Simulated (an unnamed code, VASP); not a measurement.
# YSi: VASP beside the unnamed code

One calculation is typed for both programs; each brings its own data sets and cutoff. How far apart do they land? The cell is taken from a series of VASP runs on this material, whose earlier steps may have relaxed, scaled or displaced it; both programs get it as it stands.

Main program and level: unnamed code; plane waves, with VASP 6.6.1 beside it; single point at r2SCAN with rVV10, band structure at r2SCAN with rVV10, spin-orbit coupling and electric field gradients at r2SCAN with rVV10.

## Step 1: The structure

The structure is orthorhombic, space group Cmcm (No. 63). The conventional cell has a = 4.260 Å, b = 10.523 Å, c = 3.852 Å, α = 90.00°, β = 90.00°, γ = 90.00°. Y has 7 Si at 2.95 to 3.11 Å nearest. Si has 2 Si at 2.50 Å and 7 Y at 2.95 to 3.11 Å nearest. Farther neighbours are not listed.

## Step 2: unnamed code: single point, r2SCAN with rVV10

The unnamed code runs on its default PAW (the set named soft_2) files.

With cell and atoms fixed, the geometry can't cause a difference; cores, projectors, grids and the points listed under the comparison can.

input.yaml

```yaml
crystal:
  lattice:
    - [2.1300801255, -5.26161542, 0.0]
    - [2.1300801255, 5.26161542, 0.0]
    - [0.0, 0.0, 3.8524515209]
  atoms:
    - { symbol: "Y", position: [0.1402724738, 0.8597275262, 0.25] }
    - { symbol: "Y", position: [0.8597275262, 0.1402724738, 0.75] }
    - { symbol: Si, position: [0.4244722322, 0.5755277678, 0.25] }
    - { symbol: Si, position: [0.5755277678, 0.4244722322, 0.75] }
hamiltonian:
  xc: r2scan
  pseudopotentials: { kind: paw }
  dispersion: rvv10
kpoints:
  mp_grid: { grid: [8, 8, 9] }
scf:
  occupations: { method: tetrahedron }
output:
  forces: true
  stress: true
  write_density: true
  write_potential: true
  elf: true
  volumetric_format: npy
```

Started as:

```sh
dft run input.yaml --threads 2 --pin off --max-ram 4608MiB --backend cpu --events-out ev --progress --plain --runs-dir out
```

Numbers of over 12 decimals in the logs are rounded to 6 here.

The program printed:

```text
Warning: output.forces, output.stress, relax.cell or npt_langevin: where a Kohn–Sham band that disperses or a degenerate level is filled in part under the method tetrahedron, the forces or the stress that this run publishes need not agree with its energy (scf.occupations.method in the input reference, under Limitations); prefer a smearing scheme for the forces or the stress
Engine: dft, aarch64-unknown-linux-gnu
Pseudopotentials: kind: paw
Pseudopotential: Y, paw, valence charge 11, recommended cutoff 500 eV (meta_gga), Y.paw
Pseudopotential: Si, paw, valence charge 4, recommended cutoff 500 eV (meta_gga), Si.paw
Functional definition: r2SCAN+rVV10
  parameter k0 = 0.174
  parameter k1 = 0.065
  parameter a1 = 4.9479
  exchange = r2scan_x(k0 = k0, k1 = k1, a1 = a1)
  correlation = r2scan_c + rvv10(11.95, 0.0093)
Crystal: 4 atoms, lattice volume = 86.354 Å³
Basis set: ecut = 500 eV, 2199 PW (Γ), exchange–correlation on 192×192×128 points (64 copies of the dense FFT grid, shifted against one another)
Bands: 19, of which v1, the nominal top of the filled ones, is band 15 counted from 1 (14 counted from 0)
Symmetry: 8 space group operations
Space group: Cmcm (ITA 63), of the structure as read, at distance tolerance 4.4e-5 Å
k-points: 105 of 576
Non-local potential: Y, projectors of the file, l = 0: 3, l = 1: 2, l = 2: 2, l = 3: 1
Non-local potential: Si, projectors of the file, l = 0: 2, l = 1: 2, l = 2: 2
PAW form: soft (Blöchl's): semilocal exchange-correlation on the pseudo side does not see the compensation charge
rVV10 density: all electrons in the spheres
PAW frozen core: Y, regenerated for the run's functional (the file was generated under x = pbe(κ = 0.804, μ = 0.219515), c = pbe(β = 0.066725))
PAW frozen core: Si, regenerated for the run's functional (the file was generated under x = pbe(κ = 0.804, μ = 0.219515), c = pbe(β = 0.066725))
PAW one-centre angular grid: Y, 590 points (default); XC on 160 Gauss nodes
PAW one-centre angular grid: Si, 302 points (default); XC on 160 Gauss nodes
Initial density: superposition of atomic densities (neutral atoms: chi_scale 0, normalization atom), corrected by the library's trained network
Initial wavefunctions: pseudopotential atomic-orbital guess
Functional: x = r2scan, c = r2scan + rvv10(b = 11.95, C = 0.0093); τ floored in thin density (d = 2e-4 eV/Å³)
SCF iter   1: F=—  HF=-8997.371521 eV  |F-HF|=—  |Δ(HF+E_count)|=         —  Δρ=5.11e-3  dr2=2.24e-2  dr2_τ=1.81e-2  ethr=1.77e-3  ⟨swp⟩=6.2  Hψ=10920  notcnv=0
preconditioner: auto → Kerker (q_TF=auto, 2.288 Å⁻¹)  [metal: no gap  n_scr=20 (ndim 8)  ℏωp=15.0 eV  f_vac=0.000]
SCF iter   2: F=—  HF=-8997.465938 eV  |F-HF|=—  |Δ(HF+E_count)|=   9.44e-2  Δρ=3.53e-3  dr2=1.25e-2  dr2_τ=1.07e-4  ethr=7.47e-5  ⟨swp⟩=2.3  Hψ=4654  notcnv=0  defer=9
SCF iter   3: F=—  HF=-8997.465481 eV  |F-HF|=—  |Δ(HF+E_count)|=   4.57e-4  Δρ=6.21e-4  dr2=5.62e-4  dr2_τ=1.50e-4  ethr=4.17e-5  ⟨swp⟩=3.1  Hψ=4079  notcnv=0  defer=9
SCF iter   4: F=—  HF=-8997.465682 eV  |F-HF|=—  |Δ(HF+E_count)|=   2.02e-4  Δρ=2.93e-4  dr2=1.57e-4  dr2_τ=2.17e-6  ethr=1.87e-6  ⟨swp⟩=2.8  Hψ=3099  notcnv=0  defer=9
SCF iter   5: F=—  HF=-8997.465662 eV  |F-HF|=—  |Δ(HF+E_count)|=   2.06e-5  Δρ=5.87e-5  dr2=5.83e-6  dr2_τ=1.31e-7  ethr=5.22e-7  ⟨swp⟩=2.8  Hψ=3128  notcnv=0  defer=9
SCF iter   6: F=—  HF=-8997.465662 eV  |F-HF|=—  |Δ(HF+E_count)|=   7.83e-9  Δρ=2.71e-5  dr2=1.27e-6  dr2_τ=2.62e-8  ethr=1.94e-8  ⟨swp⟩=2.3  Hψ=3135  notcnv=0  defer=9
SCF iter   7: F=-8997.465661 eV  HF=-8997.465661 eV  |F-HF|=1.14e-8  |Δ(HF+E_count)|=   1.04e-6  Δρ=4.96e-6  dr2=2.99e-8  dr2_τ=5.56e-10  ethr=3.33e-10  ⟨swp⟩=6.8  Hψ=13652  notcnv=0
SCF 1 converged in 7 iterations: F = -8997.465661 eV  dr2 = 2.99e-8
  greatest PAW one-centre occupation: 0.996 electrons in one spin orbital (limit 2), on the Y atom at site 1 (counted from 0), in its partial waves of l = 0
SCF converged after 7 iterations
Stability not checked: this state was not tested for a lower state beside it, because cold or Methfessel-Paxton smearing, or corrected tetrahedra, fill the levels in a way that the test cannot read (fill_not_monotonic; see scf.lower_state_search)
Free energy (F): -8997.465661 eV
Harris-Foulkes:  -8997.465661 eV  (|F-HF|=1.14e-8)
Internal energy: -8997.465636 eV  (E = F + TS)
E sigma→0 (E₀):  -8997.465661 eV
Entropy (-TS):   -0.000024 eV (-0.006 meV/atom)
Fermi energy:    10.625558 eV
--- Per-component energies (eV) ---
  E_band       = -190.819444
  E_kinetic    = 694.147324
  E_local      = -1179.671419  (includes V_loc(G=0)·N_el)
  E_nonlocal   = 148.354450
  E_hartree    = 384.640735
  E_xc         = -438.074983
  E_vxc        = -547.022816  (∫ρ·V_xc dr)
  E_paw        = -6722.136176  (= ΣΔE_a)
  E_vpaw       = -103.921399  (= ΣTr[D̂ρ^β])
  E_aug_tail   = 0.000011  (compensation charges beyond the density's cutoff)
  E_vtau       = 28.013927  (kinetic-family band-sum trace: ∫τ·v_τ [+ j·A + Jᵃ·Aᵃ] dr)
  E_ewald      = -1884.264806
  E_core_change = -0.460773  (= ΣΔE_core)
  E_smearing   = -0.000024  (= −TS)
  E_closure    = -0.000000  (closes the sum)
  Σ components = -8997.465661   (vs F -8997.465661, Δ=0.00e0)
--- Forces (eV/Å), atoms counted from 1 ---
  atom   1  Y     -0.00000000    -0.03149542     0.00000000
  atom   2  Y      0.00000000     0.03149542     0.00000000
  atom   3  Si    -0.00000000     0.02863467     0.00000000
  atom   4  Si     0.00000000    -0.02863467     0.00000000
  max |Σ_I F_I| component: 0.00e0 eV/Å
--- Stress (GPa, compression-positive) ---
        0.257842      -0.000000      -0.000000
       -0.000000       0.318222       0.000000
       -0.000000       0.000000      -0.764546
  P = ⅓ Tr σ = -0.0628 GPa (-0.628 kbar)
--- Band table (eV; the first three rows and the last of 105) ---
  k-point 0: bands = [... 11 lower, 8.0466, 8.6931, 9.2583, 10.8941, 11.4032, 12.5319, 13.3335, 13.4410]
  k-point 1: bands = [... 11 lower, 7.7137, 8.0372, 10.1077, 10.7787, 10.8061, 12.2896, 13.2255, 13.4283]
  k-point 2: bands = [... 11 lower, 7.9966, 8.0262, 9.8870, 10.2357, 10.7176, 12.1111, 12.8925, 13.4807]
  k-point 104: bands = [... 11 lower, 6.9484, 8.6773, 8.9878, 10.3460, 10.8564, 12.0730, 12.6132, 12.7152]
```

Run time: 19 s. Hardware: 2 threads of Arm Neoverse V1, shared host; peak memory 0.82 GiB; 38 s of CPU time.

Reading the cycles: dr2 is the Hartree energy of the density residual (eV), the measure of convergence; HF is the Harris–Foulkes estimate of the energy, which meets the free energy F at convergence.

The run ends at a pressure of -0.06 GPa, with forces up to 0.031 eV/Å.

[end of part 1 of 3]

[Lines on the potential files, build, host, timing and source positions are cut from VASP's logs without a mark.]

[Logs are printed without paths, hosts, clocks, repeated set-up lines and the standing remarks that a program may print on its own settings, such as how far it seeks lower states.]

[Hosts, paths, dates, database ids (printed as entryN), source tags and the programs' standing remarks are cut or masked in the printed files.]
